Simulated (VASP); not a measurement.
# LaSb (Fm-3m) in VASP: single point with PBE

Aim: the single point of LaSb with PBE.

Program: VASP 6.6.1. These are calculated values, not measurements. Logs are shortened: lines on timing, memory, paths and dates and some standing lists are left out, and cuts for length are marked.

**1. Starting point**

It takes space group Fm-3m (No. 225, cubic). Conventional cell: a = 6.562 Å, b = 6.562 Å, c = 6.562 Å, α = 90.00°, β = 90.00°, γ = 90.00°. Around La (site symmetry m-3m) lie 6 Sb at 3.28 Å. Sb (site symmetry m-3m) is surrounded by 6 La at 3.28 Å.

The cell comes from a database or a generator and needn't be the stable form of this composition.

**2. Single point, PBE**

File INCAR:

```
SYSTEM = LaSb
  PREC = Accurate
  ENCUT = 520
  EDIFF = 1E-6
  ISMEAR = 0
  SIGMA = 0.1
  LREAL = .False.
  LASPH = .True.
  NELM = 100
  ALGO = Fast
  ISIF = 2
  LWAVE = .False.
  LCHARG = .True.
  GGA = PE
  LELF = .True.
  LVHAR = .True.
  NBANDS = 15
```

File KPOINTS:

```
regular mesh
0
Gamma
  4 4 4
  0 0 0
```

File POSCAR:

```
LaSb
1.0
    0.0000000000      3.2811890000      3.2811890000
    3.2811890000      0.0000000000      3.2811890000
    3.2811890000      3.2811890000      0.0000000000
La Sb
1 1
Direct
    0.0000000000      0.0000000000      0.0000000000
    0.5000000000      0.5000000000      0.5000000000
```

Potentials or basis: VASP PAW PBE potentials, release 64 (La, Sb).

The run is started by

```
$ cat potpaw_PBE.64/La/POTCAR potpaw_PBE.64/Sb/POTCAR > POTCAR
$ mpirun -np 1 vasp_std > vasp.out
```

OUTCAR:

```text
SYSTEM = LaSb
   PREC = Accurate
   ENCUT = 520
   EDIFF = 1E-6
   ISMEAR = 0
   LREAL = .False.
   LASPH = .True.
   NELM = 100
   ISIF = 2
   GGA = PE

 ion  position               nearest neighbor table
   1  0.000  0.000  0.000-   2 3.28   2 3.28   2 3.28   2 3.28   2 3.28   2 3.28
   2  0.500  0.500  0.500-   1 3.28   1 3.28   1 3.28   1 3.28   1 3.28   1 3.28

  LATTYP: Found a face centered cubic cell.
 ALAT       =     6.5623780000

  Lattice vectors:

 A1 = (   0.0000000000,   3.2811890000,   3.2811890000)
 A2 = (   3.2811890000,   0.0000000000,   3.2811890000)
 A3 = (   3.2811890000,   3.2811890000,   0.0000000000)

Analysis of symmetry for initial positions (statically):
=====================================================================
 Subroutine PRICEL returns:
 Original cell was already a primitive cell.

 Routine SETGRP: Setting up the symmetry group for a
 face centered cubic supercell.

 Subroutine GETGRP returns: Found 48 space group operations
 (whereof 48 operations were pure point group operations)
 out of a pool of 48 trial point group operations.

The static configuration has the point symmetry O_h .

Analysis of symmetry for dynamics (positions and initial velocities):
=====================================================================
 Subroutine PRICEL returns:
 Original cell was already a primitive cell.

 Routine SETGRP: Setting up the symmetry group for a
 face centered cubic supercell.

 Subroutine GETGRP returns: Found 48 space group operations
 (whereof 48 operations were pure point group operations)
 out of a pool of 48 trial point group operations.

The dynamic configuration has the point symmetry O_h .

 Subroutine INISYM returns: Found 48 space group operations
 (whereof 48 operations are pure point group operations),
 and found     1 'primitive' translations

----------------------------------------------------------------------------------------

                                     Primitive cell

  volume of cell :      70.6519

  direct lattice vectors                    reciprocal lattice vectors
     0.000000000  3.281189000  3.281189000    -0.152383785  0.152383785  0.152383785
     3.281189000  0.000000000  3.281189000     0.152383785 -0.152383785  0.152383785
     3.281189000  3.281189000  0.000000000     0.152383785  0.152383785 -0.152383785

  length of vectors
     4.640301985  4.640301985  4.640301985     0.263936458  0.263936458  0.263936458

  position of ions in fractional coordinates (direct lattice)
     0.000000000  0.000000000  0.000000000
     0.500000000  0.500000000  0.500000000

  ion indices of the primitive-cell ions
   primitive index   ion index
[... 73 lines left out ...]
   EFERMI_NEDOS =   21; number of points for ismear=-14 and -15
   IALGO  =     68    algorithm
   IMIX   =      4    mixing-type and parameters
     AMIX     =   0.40;   BMIX     =  1.00
     AMIX_MAG =   1.60;   BMIX_MAG =  1.00
  volume/ion in A,a.u.               =      35.33       238.39
  Fermi-wavevector in a.u.,A,eV,Ry     =   0.997869  1.885699 13.547903  0.995743
  Thomas-Fermi vector in A             =   2.130054
   LORBIT       =      0    0 simple, 1 ext, 2 COOP (PROOUT), +10 PAW based schemes
   GGA     = PE    functional components
   LHFCALC =     F    Hartree Fock is set to
   AEXX    =    0.0000 exact exchange contribution
   IVDW    =     0    specifies the selected vdW correction
   LEPSILON=     F    determine dielectric tensor
   LRPA    =     F    only Hartree local field effects (RPA)
 non-spin polarized calculation
 RMM-DIIS sequential band-by-band and
 Gauss-broadening in eV      SIGMA  =   0.10
  energy-cutoff  :      520.00
  volume of cell :       70.65
 maximum number of plane-waves:      1924
 NGX is ok and might be reduce to    36
   NGX = 17   NGY = 17   NGZ = 17

 number of electron      16.0000000 magnetization

 Free energy of the ion-electron system (eV)
  ---------------------------------------------------
  ext. energy  EPLUGINS =         0.00000000
  ---------------------------------------------------
  free energy    TOTEN  =       -11.54465587 eV

  energy without entropy =      -11.54451247  energy(sigma->0) =      -11.54458417

 E-fermi :   6.3967     XC(G=0):  -9.2601

 val. band max:        6.2065636923   @ k =   0.5000   0.5000   0.0000
 cond. band min:       6.5866842784   @ k =   0.0000   0.0000   0.0000
 fundamental gap:      0.3801205862
 Fermi energy:         6.3966914275

 k-point     1 :       0.0000    0.0000    0.0000
  band No.  band energies     occupation
      1     -26.2478      2.00000
      2      -9.8564      2.00000
      3      -9.8564      2.00000
      4      -9.8564      2.00000
      5      -2.4518      2.00000
      6       6.5867      0.00721
      7       6.5867      0.00721
      8       6.5867      0.00721
      9       7.6786      0.00000
     10       7.6786      0.00000
     11       7.6786      0.00000
     12       8.2834      0.00000
     13       8.3241      0.00000
     14       8.3274      0.00000
[... 113 lines left out ...]
      2     -10.0056      2.00000
      3     -10.0056      2.00000
      4      -9.9557      2.00000
      5      -1.6323      2.00000
      6       4.6840      2.00000
      7       5.0095      2.00000
      8       5.0095      2.00000
      9       8.0717      0.00000
     10       8.0717      0.00000
     11       8.4777      0.00000
     12       8.4779      0.00000
     13       8.5320      0.00000
     14       8.5864      0.00000
     15       8.6092      0.00000

------------------------ aborting loop because EDIFF is reached ----------------------------------------

  FORCE on cell =-STRESS in cart. coord.  units (eV):
  Direction    XX          YY          ZZ          XY          YZ          ZX
  --------------------------------------------------------------------------------------
  -------------------------------------------------------------------------------------
  Total       -0.1353553     -0.1353553     -0.1353553      0.0000000      0.0000000     -0.0000000
  in kB       -3.0694604     -3.0694604     -3.0694604      0.0000000      0.0000000     -0.0000000
  external PRESSURE =      -3.0694604 kB  Pullay stress =       0.0000000 kB

 VOLUME and BASIS-vectors are now :
 -----------------------------------------------------------------------------
  energy-cutoff  :      520.00
  volume of cell :       70.65
      direct lattice vectors                 reciprocal lattice vectors
     0.000000000  3.281189000  3.281189000    -0.152383785  0.152383785  0.152383785
     3.281189000  0.000000000  3.281189000     0.152383785 -0.152383785  0.152383785
     3.281189000  3.281189000  0.000000000     0.152383785  0.152383785 -0.152383785

 POSITION                                       TOTAL-FORCE (eV/Angst)
 -----------------------------------------------------------------------------------
      0.00000      0.00000      0.00000        -0.000000      0.000000     -0.000000
      3.28119      3.28119      3.28119         0.000000     -0.000000      0.000000
 -----------------------------------------------------------------------------------
    total drift:                                0.000000      0.000000      0.000000

  FREE ENERGIE OF THE ION-ELECTRON SYSTEM (eV)
  ---------------------------------------------------
  free  energy   TOTEN  =       -11.5446558683 eV

  energy  without entropy=      -11.5445124656  energy(sigma->0) =      -11.54458417
```

It took 19 s on 1 thread of AMD EPYC 9R45 (Zen 5), shared host; peak memory 0.18 GiB.

What came out:

* Free energy: -11.5447 eV
* Pressure: -0.3 GPa
* Band gap on the k mesh: none (metal or under the smearing width)

Caveat: the k mesh is coarse (spacing up to 0.41 Å⁻¹), so the values aren't converged.
